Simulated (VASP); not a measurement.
# Quasiparticle energies of Mg2Si in VASP

Aim: the quasiparticle gap of Mg2Si, and what it costs to get it. The cell is of the fluorite type, one of the forms listed for this formula. The start is a cell from a database of measured crystal structures.

Main program and level: VASP 6.6.1; PBE; plane waves and PAW (Mg_GW, Si_GW), in the first sound run; inputs show where later runs differ.

### 1. The starting structure

The structure is cubic, space group Fm-3m (No. 225). The conventional cell has a = 6.350 Å, b = 6.350 Å, c = 6.350 Å, α = 90.00°, β = 90.00°, γ = 90.00°. Mg has 4 Si at 2.75 Å nearest. Nearest to Si lie 8 Mg at 2.75 Å. Farther neighbours are not listed.

Coordinates:

```xyz
3
Lattice="0.0000 3.1750 3.1750 3.1750 0.0000 3.1750 3.1750 3.1750 0.0000" Properties=species:S:1:pos:R:3 pbc="T T T"
Mg    1.5875    1.5875    1.5875
Mg    4.7625    4.7625    4.7625
Si    0.0000    0.0000    0.0000
```

### 2. Ground state

The orbitals come from a self-consistent PBE run with a tight EDIFF and a narrow smearing. KPOINTS_OPT adds the bands along a path, which shows whether the mesh holds the band edges.

The input, INCAR:

```
SYSTEM = Mg2Si
PREC = Accurate
ENCUT = 300
EDIFF = 1E-08
NELM = 100
ISMEAR = 0
SIGMA = 0.01
LREAL = .FALSE.
ALGO = Normal
GGA = PE
NBANDS = 10
LORBIT = 11
LWAVE = .TRUE.
LCHARG = .FALSE.
KPAR = 8
```

The input, POSCAR:

```
Mg2Si
1.0
    0.0000000000      3.1750000000      3.1750000000
    3.1750000000      0.0000000000      3.1750000000
    3.1750000000      3.1750000000      0.0000000000
Mg Si
2 1
Direct
    0.2500000000      0.2500000000      0.2500000000
    0.7500000000      0.7500000000      0.7500000000
    0.0000000000      0.0000000000      0.0000000000
```

The input, KPOINTS:

```
Automatic mesh
0
Gamma
6 6 6
0 0 0
```

The input, KPOINTS_OPT:

```
Line mode
12
Line-mode
Reciprocal
  0.00000000   0.00000000   0.00000000 GAMMA
  0.50000000   0.00000000   0.50000000 X

  0.50000000   0.00000000   0.50000000 X
  0.50000000   0.25000000   0.75000000 W

  0.50000000   0.25000000   0.75000000 W
  0.37500000   0.37500000   0.75000000 K

  0.37500000   0.37500000   0.75000000 K
  0.00000000   0.00000000   0.00000000 GAMMA

  0.00000000   0.00000000   0.00000000 GAMMA
  0.50000000   0.50000000   0.50000000 L

  0.50000000   0.50000000   0.50000000 L
  0.62500000   0.25000000   0.62500000 U

  0.62500000   0.25000000   0.62500000 U
  0.50000000   0.25000000   0.75000000 W

  0.50000000   0.25000000   0.75000000 W
  0.50000000   0.50000000   0.50000000 L

  0.50000000   0.50000000   0.50000000 L
  0.37500000   0.37500000   0.75000000 K

  0.62500000   0.25000000   0.62500000 U
  0.50000000   0.00000000   0.50000000 X
```

The projector-augmented-wave data sets are Mg_GW and Si_GW (PBE family, release 64).

Launch:

```sh
> mpirun -np 8 vasp_std
```

The program printed:

```text
[banner, memory and clock lines left out]
running    8 mpi-ranks, on    1 nodes
 distrk:  each k-point on    1 cores,    8 groups
 distr:  one band on    1 cores,    1 groups

 POSCAR found type information on POSCAR MgSi
 POSCAR found :  2 types and       3 ions
|                                                                             |
|           W    W    AA    RRRRR   N    N  II  N    N   GGGG   !!!           |
|           W    W   A  A   R    R  NN   N  II  NN   N  G    G  !!!           |
|           W    W  A    A  R    R  N N  N  II  N N  N  G       !!!           |
|           W WW W  AAAAAA  RRRRR   N  N N  II  N  N N  G  GGG   !            |
|           WW  WW  A    A  R   R   N   NN  II  N   NN  G    G                |
|           W    W  A    A  R    R  N    N  II  N    N   GGGG   !!!           |
|                                                                             |
|     For optimal performance we recommend to set                             |
|       NCORE = 2 up to number-of-cores-per-socket                            |
|     NCORE specifies how many cores store one orbital (NPAR=cpu/NCORE).      |
|     This setting can greatly improve the performance of VASP for DFT.       |
|     The default, NCORE=1 might be grossly inefficient on modern             |
|     multi-core architectures or massively parallel machines. Do your        |
|     Unfortunately you need to use the default for GW and RPA                |
|     calculations (for HF NCORE is supported but not extensively tested      |
|     yet).                                                                   |
|                                                                             |

 LDA part: xc-table for (Slater+PW92), standard interpolation
 POSCAR, INCAR and KPOINTS ok, starting setup
 FFT: planning ... GRIDC
 FFT: planning ... GRID_SOFT
 FFT: planning ... GRID
 WAVECAR not read
 entering main loop
       N       E                     dE             d eps       ncg     rms          rms(c)
DAV:   1     0.358934242078E+01    0.35893E+01   -0.30190E+03   342   0.615E+02
DAV:   2    -0.903468323606E+01   -0.12624E+02   -0.12260E+02   492   0.627E+01
DAV:   3    -0.944867990904E+01   -0.41400E+00   -0.41249E+00   426   0.101E+01
DAV:   4    -0.945834675400E+01   -0.96668E-02   -0.96649E-02   508   0.179E+00
DAV:   5    -0.945843380427E+01   -0.87050E-04   -0.87045E-04   410   0.156E-01    0.291E+00
DAV:   6    -0.896363371682E+01    0.49480E+00   -0.10672E+00   414   0.380E+00    0.137E+00
DAV:   7    -0.889361882869E+01    0.70015E-01   -0.38076E-01   418   0.234E+00    0.521E-01
DAV:   8    -0.889326407568E+01    0.35475E-03   -0.11228E-02   380   0.801E-01    0.451E-02
DAV:   9    -0.889321139367E+01    0.52682E-04   -0.91746E-04   458   0.155E-01    0.221E-02
DAV:  10    -0.889325774156E+01   -0.46348E-04   -0.87172E-05   370   0.548E-02    0.813E-03
DAV:  11    -0.889325398125E+01    0.37603E-05   -0.27653E-05   488   0.250E-02    0.313E-03
DAV:  12    -0.889325354919E+01    0.43205E-06   -0.14921E-06   394   0.674E-03    0.356E-04
DAV:  13    -0.889325356133E+01   -0.12136E-07   -0.69127E-08   492   0.141E-03    0.132E-04
DAV:  14    -0.889325359923E+01   -0.37898E-07   -0.27693E-09   290   0.337E-04    0.263E-05
DAV:  15    -0.889325360781E+01   -0.85814E-08   -0.55459E-10   222   0.182E-04
   1 F= -.88932536E+01 E0= -.88932536E+01  d E =-.166334E-24
 Start KPOINTS_OPT (optional k-point list driver)
k-point batch [1-16\120]
       N       E                     dE             ncg
DAV:   1     0.218789485310E+03   -0.17063E+04      340
DAV:   2     0.212262874772E+02   -0.19756E+03      456
DAV:   3     0.148637564443E+02   -0.63625E+01      464
DAV:   4     0.147917007117E+02   -0.72056E-01      484
DAV:   5     0.147902606567E+02   -0.14401E-02      472
DAV:   6     0.147902162081E+02   -0.44449E-04      504
DAV:   7     0.147902159143E+02   -0.29384E-06      446
DAV:   8     0.147902159080E+02   -0.62239E-08      482
[...]
k-point batch [113-120\120]
       N       E                     dE             ncg
DAV:   1     0.153649346405E+04   -0.15796E+04      170
DAV:   2     0.145573814632E+04   -0.80755E+02      212
DAV:   3     0.145239646422E+04   -0.33417E+01      232
DAV:   4     0.145234630467E+04   -0.50160E-01      292
DAV:   5     0.145234625088E+04   -0.53781E-04      274
DAV:   6     0.145234625063E+04   -0.25568E-06      250
DAV:   7     0.145234625063E+04   -0.55820E-09      264
 writing wavefunctions
```

Run time: 4 s. Hardware: 8 MPI ranks of AMD EPYC 9R45, shared host; peak memory 1.1 GiB; 26 s of CPU time.

Lines that name or quote the potential files are left out of all logs, and their timing lines are given in words.

From OUTCAR (step 2):

```text
ion  position               nearest neighbor table
   1  0.250  0.250  0.250-   3 2.75   3 2.75   3 2.75   3 2.75
   2  0.750  0.750  0.750-   3 2.75   3 2.75   3 2.75   3 2.75
   3  0.000  0.000  0.000-   2 2.75   2 2.75   2 2.75   1 2.75   1 2.75   1 2.75   2 2.75   1 2.75

  LATTYP: Found a face centered cubic cell.
 ALAT       =     6.3500000000

 Subroutine GETGRP returns: Found 48 space group operations
 (whereof 48 operations were pure point group operations)

The static configuration has the point symmetry O_h .

 Found     16 irreducible k-points:

   k-points           NKPTS =     16   k-points in BZ     NKDIM =     16   number of bands    NBANDS=     10

   dimension x,y,z NGX =    28 NGY =   28 NGZ =   28
   dimension x,y,z NGXF=    56 NGYF=   56 NGZF=   56

   ENCUT  =  300.0 eV  22.05 Ry    4.70 a.u.   6.34  6.34  6.34*2*pi/ulx,y,z

   NELECT =       8.0000    total number of electrons

 k-points in reciprocal lattice and weights: Automatic mesh
   0.00000000  0.00000000  0.00000000       0.005
   0.16666667  0.00000000  0.00000000       0.037
   0.33333333  0.00000000  0.00000000       0.037
   0.50000000  0.00000000  0.00000000       0.019
   0.16666667  0.16666667  0.00000000       0.028
   0.33333333  0.16666667  0.00000000       0.111
   0.50000000  0.16666667  0.00000000       0.111
  -0.33333333  0.16666667  0.00000000       0.111
  -0.16666667  0.16666667  0.00000000       0.056
[...]
-0.33333333  0.33333333  0.16666667       0.111
  -0.33333333  0.50000000  0.16666667       0.056

 average (electrostatic) potential at core
       1 -38.2985       2 -38.2985       3 -68.4229

 E-fermi :   3.5626

 k-point     1 :       0.0000    0.0000    0.0000
  band No.  band energies     occupation
      1      -5.6232      2.00000
      2       3.4936      2.00000
      3       3.4936      2.00000
      4       3.4936      2.00000
      5       5.3668      0.00000
      6       6.0607      0.00000
      7       6.0607      0.00000
      8       6.0607      0.00000
      9       9.1413      0.00000
    ...

 k-point     2 :       0.1667    0.0000    0.0000
  band No.  band energies     occupation
      1      -5.3759      2.00000
      2       1.7887      2.00000
      3       3.2465      2.00000
      4       3.2465      2.00000
      5       5.4169      0.00000
      6       6.4641      0.00000
      7       6.4641      0.00000
      8       7.3115      0.00000
      9       8.3849      0.00000
    ...

 k-point     3 :       0.3333    0.0000    0.0000
  band No.  band energies     occupation
      1      -4.7163      2.00000
      2      -0.2587      2.00000
      3       2.9147      2.00000
      4       2.9147      2.00000
      5       4.9332      0.00000
      6       6.3088      0.00000
      7       6.3088      0.00000
      8       8.7042      0.00000
      9       9.2677      0.00000
    ...

  Total        0.0768978      0.0768978      0.0768978      0.0000000      0.0000000      0.0000000
  in kB        1.9247011      1.9247011      1.9247011      0.0000000      0.0000000      0.0000000
  external PRESSURE =       1.9247011 kB  Pullay stress =       0.0000000 kB

  energy-cutoff  :      300.00
  volume of cell :       64.01
      direct lattice vectors                 reciprocal lattice vectors
     0.000000000  3.175000000  3.175000000    -0.157480315  0.157480315  0.157480315
     3.175000000  0.000000000  3.175000000     0.157480315 -0.157480315  0.157480315
     3.175000000  3.175000000  0.000000000     0.157480315  0.157480315 -0.157480315

 POSITION                                       TOTAL-FORCE (eV/Angst)
 -----------------------------------------------------------------------------------
      1.58750      1.58750      1.58750         0.000000      0.000000      0.000000
      4.76250      4.76250      4.76250        -0.000000     -0.000000     -0.000000
      0.00000      0.00000      0.00000         0.000000     -0.000000      0.000000
 -----------------------------------------------------------------------------------
    total drift:                               -0.000000     -0.000000      0.000000

  FREE ENERGIE OF THE ION-ELECTRON SYSTEM (eV)
  ---------------------------------------------------
  free  energy   TOTEN  =        -8.8932536078 eV

  energy  without entropy=       -8.8932536078  energy(sigma->0) =       -8.89325361

 total charge
# of ion       s       p       d       tot
------------------------------------------
    1        0.178   0.143   0.024   0.345
    2        0.178   0.143   0.024   0.345
    3        0.741   0.945   0.010   1.696
--------------------------------------------------
tot          1.098   1.230   0.058   2.386

[... 3 further parts left out ...]
```

Numbers from this step:

| Property | Result |
| --- | --- |
| free energy (TOTEN) | -8.893 eV |
| Fermi energy | 3.563 eV |
| pressure | 0.1925 GPa |
| least gap on mesh and path | 0.2013 eV |
| least direct gap on mesh and path | 1.873 eV |

The highest empty bands on the path are converged less tightly, to about 0.1 eV. Electronic bands along the path, in eV, zero at the valence-band top; v1 is the highest filled band, c1 the lowest empty one:

| point | v4 | v3 | v2 | v1 | c1 | c2 | c3 | c4 |
| --- | --- | --- | --- | --- | --- | --- | --- | --- |
| Γ | -9.12 | 0.00 | 0.00 | 0.00 | 1.87 | 2.57 | 2.57 | 2.57 |
| 0.45 of the way | -8.51 | -2.16 | -1.13 | -1.13 | 1.36 | 2.06 | 4.51 | 4.51 |
| X | -7.13 | -4.44 | -1.95 | -1.95 | 0.20 | 0.41 | 7.92 | 7.92 |
| 0.45 of the way | -7.11 | -4.26 | -2.56 | -2.32 | 1.02 | 1.34 | 6.10 | 6.24 |
| W | -7.08 | -3.60 | -3.60 | -2.66 | 2.67 | 3.56 | 3.56 | 3.90 |
| 0.45 of the way | -7.12 | -3.89 | -3.42 | -2.28 | 1.71 | 3.07 | 4.61 | 4.67 |
| K | -7.15 | -4.01 | -3.44 | -1.62 | 0.69 | 2.98 | 5.85 | 6.08 |
| 0.45 of the way | -8.19 | -3.12 | -2.20 | -0.49 | 2.25 | 3.56 | 3.63 | 3.86 |
| Γ | -9.12 | 0.00 | 0.00 | 0.00 | 1.87 | 2.57 | 2.57 | 2.57 |
| 0.45 of the way | -8.67 | -2.50 | -0.38 | -0.38 | 1.73 | 3.04 | 3.04 | 4.58 |
| L | -7.69 | -4.76 | -0.70 | -0.70 | 1.26 | 2.55 | 2.55 | 5.01 |
| 0.45 of the way | -7.52 | -4.52 | -2.11 | -1.07 | 1.52 | 3.11 | 3.44 | 5.37 |
| U | -7.15 | -4.01 | -3.44 | -1.62 | 0.69 | 2.98 | 5.85 | 6.08 |
| 0.45 of the way | -7.13 | -3.93 | -3.42 | -2.13 | 1.45 | 3.04 | 4.83 | 4.90 |
| W | -7.08 | -3.60 | -3.60 | -2.66 | 2.67 | 3.56 | 3.56 | 3.90 |
| 0.45 of the way | -7.38 | -4.31 | -2.66 | -1.60 | 2.17 | 2.49 | 4.81 | 4.88 |
| L | -7.69 | -4.76 | -0.70 | -0.70 | 1.26 | 2.55 | 2.55 | 5.01 |
| 0.45 of the way | -7.52 | -4.52 | -2.11 | -1.07 | 1.52 | 3.11 | 3.44 | 5.37 |
| K | -7.15 | -4.01 | -3.44 | -1.62 | 0.69 | 2.98 | 5.85 | 6.08 |
| jump to U | -7.15 | -4.01 | -3.44 | -1.62 | 0.69 | 2.98 | 5.85 | 6.08 |
| 0.45 of the way | -7.12 | -4.31 | -2.68 | -1.85 | 0.40 | 1.40 | 6.93 | 7.18 |
| X | -7.13 | -4.44 | -1.95 | -1.95 | 0.20 | 0.41 | 7.92 | 7.96 |

Of the projections kept (Mg, Si), the largest for each band there; the rest of the weight can lie on other orbitals:

| point | v4 | v3 | v2 | v1 | c1 | c2 | c3 | c4 |
| --- | --- | --- | --- | --- | --- | --- | --- | --- |
| Γ | Si 0.75 | Si 0.88 | Si 0.88 | Si 0.88 | Si 0.79 | Mg 0.77 | Mg 0.77 | Mg 0.77 |
| X | Si 0.92 | Mg 0.57 | Si 0.69 | Si 0.69 | Si 0.53 | Mg 0.88 | Si 0.64 | Si 0.64 |
| W | Si 0.93 | Mg 0.54 | Mg 0.54 | Si 0.61 | Si 0.81 | Mg 0.64 | Mg 0.64 | Mg 0.51 |
| K | Si 0.92 | Mg 0.56 | Si 0.51 | Si 0.71 | Mg 0.70 | Mg 0.52 | Si 0.67 | Si 0.56 |
| Γ | Si 0.75 | Si 0.88 | Si 0.88 | Si 0.88 | Si 0.79 | Mg 0.77 | Mg 0.77 | Mg 0.77 |
| L | Si 0.86 | Mg 0.56 | Si 0.79 | Si 0.79 | Mg 0.54 | Mg 0.75 | Mg 0.75 | Mg 0.69 |

The electronic bands as a text plot (rows in eV, shown from -8.0 to 2.6 only):

```
    2.3 |++          +       ++++ +       ++     + +++++++    +
    1.9 |+ +        +  +    +    +++++     +          +
    1.5 |   ++      +      +          +++++ +          +++++
    1.0 |    ++    +    + +                  ++ +           +  +
    0.6 |      +++++     +                     +             ++ +
    0.1 |        ++            ****                            ++
   -0.3 |**                  ** ** ****
   -0.7 | ***               *  **  *   *****           ***
   -1.2 |  * *            **        *      ***       *** ****
   -1.6 |   * **        **    **              **          *  **
   -2.1 |       ****         *       *      *   *   * *        **
   -2.5 |    *     *****    * *                  *** *     *   *
   -2.9 |           *      * *        *      *      *       *
   -3.4 |     *      ****** *          *      **** *         **
   -3.8 |      *     *******                   *****         *
   -4.3 |       *****                   *    **     **     ** ***
   -4.7 |                                ****         *****
   -5.1 |
   -5.6 |
   -6.0 |
   -6.5 |
   -6.9 |          *****                         **
   -7.3 |       ***     ***                 *****  ****    ******
   -7.8 |     **           **           ****           ****
         Γ       X    W  K        Γ      L     U  W     L   K|U X
```

The cell has a gap of 0.201 eV on mesh and path.

### 3. Empty bands, functional PBE

The next step needs empty bands that the ground-state run didn't converge, so the Hamiltonian is diagonalised exactly for NBANDS bands, in a single step. LOPTICS writes the k-derivatives of the orbitals (WAVEDER), which give the long-wavelength limit of the screening.

The input, INCAR:

```
SYSTEM = Mg2Si
PREC = Accurate
ENCUT = 300
ISMEAR = 0
SIGMA = 0.01
LREAL = .FALSE.
GGA = PE
NBANDS = 416
ALGO = Exact
NELM = 1
LWAVE = .TRUE.
LCHARG = .FALSE.
LOPTICS = .TRUE.
NEDOS = 1000
CSHIFT = 0.1
```

POSCAR is that of step 2.

KPOINTS is that of step 2.

Launch:

```sh
> mpirun -np 8 vasp_std
```

The program printed:

```text
[banner, memory and clock lines left out]
running    8 mpi-ranks, on    1 nodes
 distrk:  each k-point on    8 cores,    1 groups
 distr:  one band on    1 cores,    8 groups

 POSCAR found type information on POSCAR MgSi
 POSCAR found :  2 types and       3 ions
 [... a notice as in an earlier step ...]

 LDA part: xc-table for (Slater+PW92), standard interpolation
 found WAVECAR, reading the header
  number of bands has changed, file:    10 present:   416
  trying to continue reading WAVECAR, but it might fail
 POSCAR, INCAR and KPOINTS ok, starting setup
 FFT: planning ... GRIDC
 FFT: planning ... GRID_SOFT
 FFT: planning ... GRID
 reading WAVECAR
 random initialization beyond band           10
 the WAVECAR file was read successfully
 initial charge from wavefunction
 entering main loop
       N       E                     dE             d eps       ncg     rms          rms(c)
DIA:   1    -0.889325360524E+01   -0.88933E+01    0.00000E+00     0   0.000E+00
   1 F= -.88932536E+01 E0= -.88932536E+01  d E =-.316464E-29
 writing wavefunctions
 optical routines
 imaginary and real dielectric function
 recalculating local potential from charge density
 direction            1
 direction            2
 direction            3
```

Wall time 4.6 s (8 MPI ranks); peak memory 1 GiB; 33 s of CPU time.

Parts of OUTCAR (step 3):

```text
The static configuration has the point symmetry O_h .

 Found     16 irreducible k-points:

   k-points           NKPTS =     16   k-points in BZ     NKDIM =     16   number of bands    NBANDS=    416

   NELECT =       8.0000    total number of electrons

 E-fermi :   3.6184

 k-point     4 :       0.5000    0.0000    0.0000
  band No.  band energies     occupation
      1      -4.1949      2.00000
      2      -1.2688      2.00000
      3       2.7919      2.00000
      4       2.7919      2.00000
      5       4.7513      0.00000
      6       6.0453      0.00000
      7       6.0453      0.00000
      8       8.5000      0.00000
      9      11.4992      0.00000
    ...

  Total        0.0769010      0.0769010      0.0769010      0.0000000      0.0000000     -0.0000000
  in kB        1.9247816      1.9247816      1.9247816      0.0000000      0.0000000     -0.0000000
  external PRESSURE =       1.9247816 kB  Pullay stress =       0.0000000 kB

 POSITION                                       TOTAL-FORCE (eV/Angst)
 -----------------------------------------------------------------------------------
      1.58750      1.58750      1.58750         0.000000      0.000000      0.000000
      4.76250      4.76250      4.76250        -0.000000     -0.000000     -0.000000
      0.00000      0.00000      0.00000         0.000000      0.000000      0.000000
 -----------------------------------------------------------------------------------
    total drift:                               -0.000000     -0.000000      0.000000

  FREE ENERGIE OF THE ION-ELECTRON SYSTEM (eV)
  ---------------------------------------------------
  free  energy   TOTEN  =        -8.8932536052 eV

  energy  without entropy=       -8.8932536052  energy(sigma->0) =       -8.89325361

 plasma frequency squared (from intraband transitions) (eV^2)
  --------------------------------------------------------------------------------------
       0.000      -0.000       0.000
      -0.000       0.000      -0.000
       0.000      -0.000       0.000

[... 13 parts as in an earlier step ...]
```

The gap is read on the k-mesh alone, so it is an upper bound where the band edges lie off the mesh.

Numbers from this step:

* gap on the k-mesh: 0.2013 eV
* least direct gap on the k-mesh: 1.873 eV

WAVECAR now holds 416 bands for 8 electrons. Its independent-particle dielectric tensor has xx, yy, zz = 21.6, 21.6, 21.6 on this mesh, which isn't tested for convergence in mesh or bands and lacks local fields.

(Continued in part 2 of 4.)

[Lines on the potential files, build, host, timing and source positions are cut from VASP's logs without a mark.]

[Logs are printed without paths, hosts, clocks, repeated set-up lines and the standing remarks that a program may print on its own settings, such as how far it seeks lower states.]

[Hosts, paths, dates, database ids (printed as entryN), source tags and the programs' standing remarks are cut or masked in the printed files.]

[Pressures printed for these runs are not shown converged in the cutoff: they can be off by several GPa and have the wrong sign.]

[In band tables of VASP the shares of atoms and orbitals are scaled to a sum of 1 inside the atoms' spheres.]
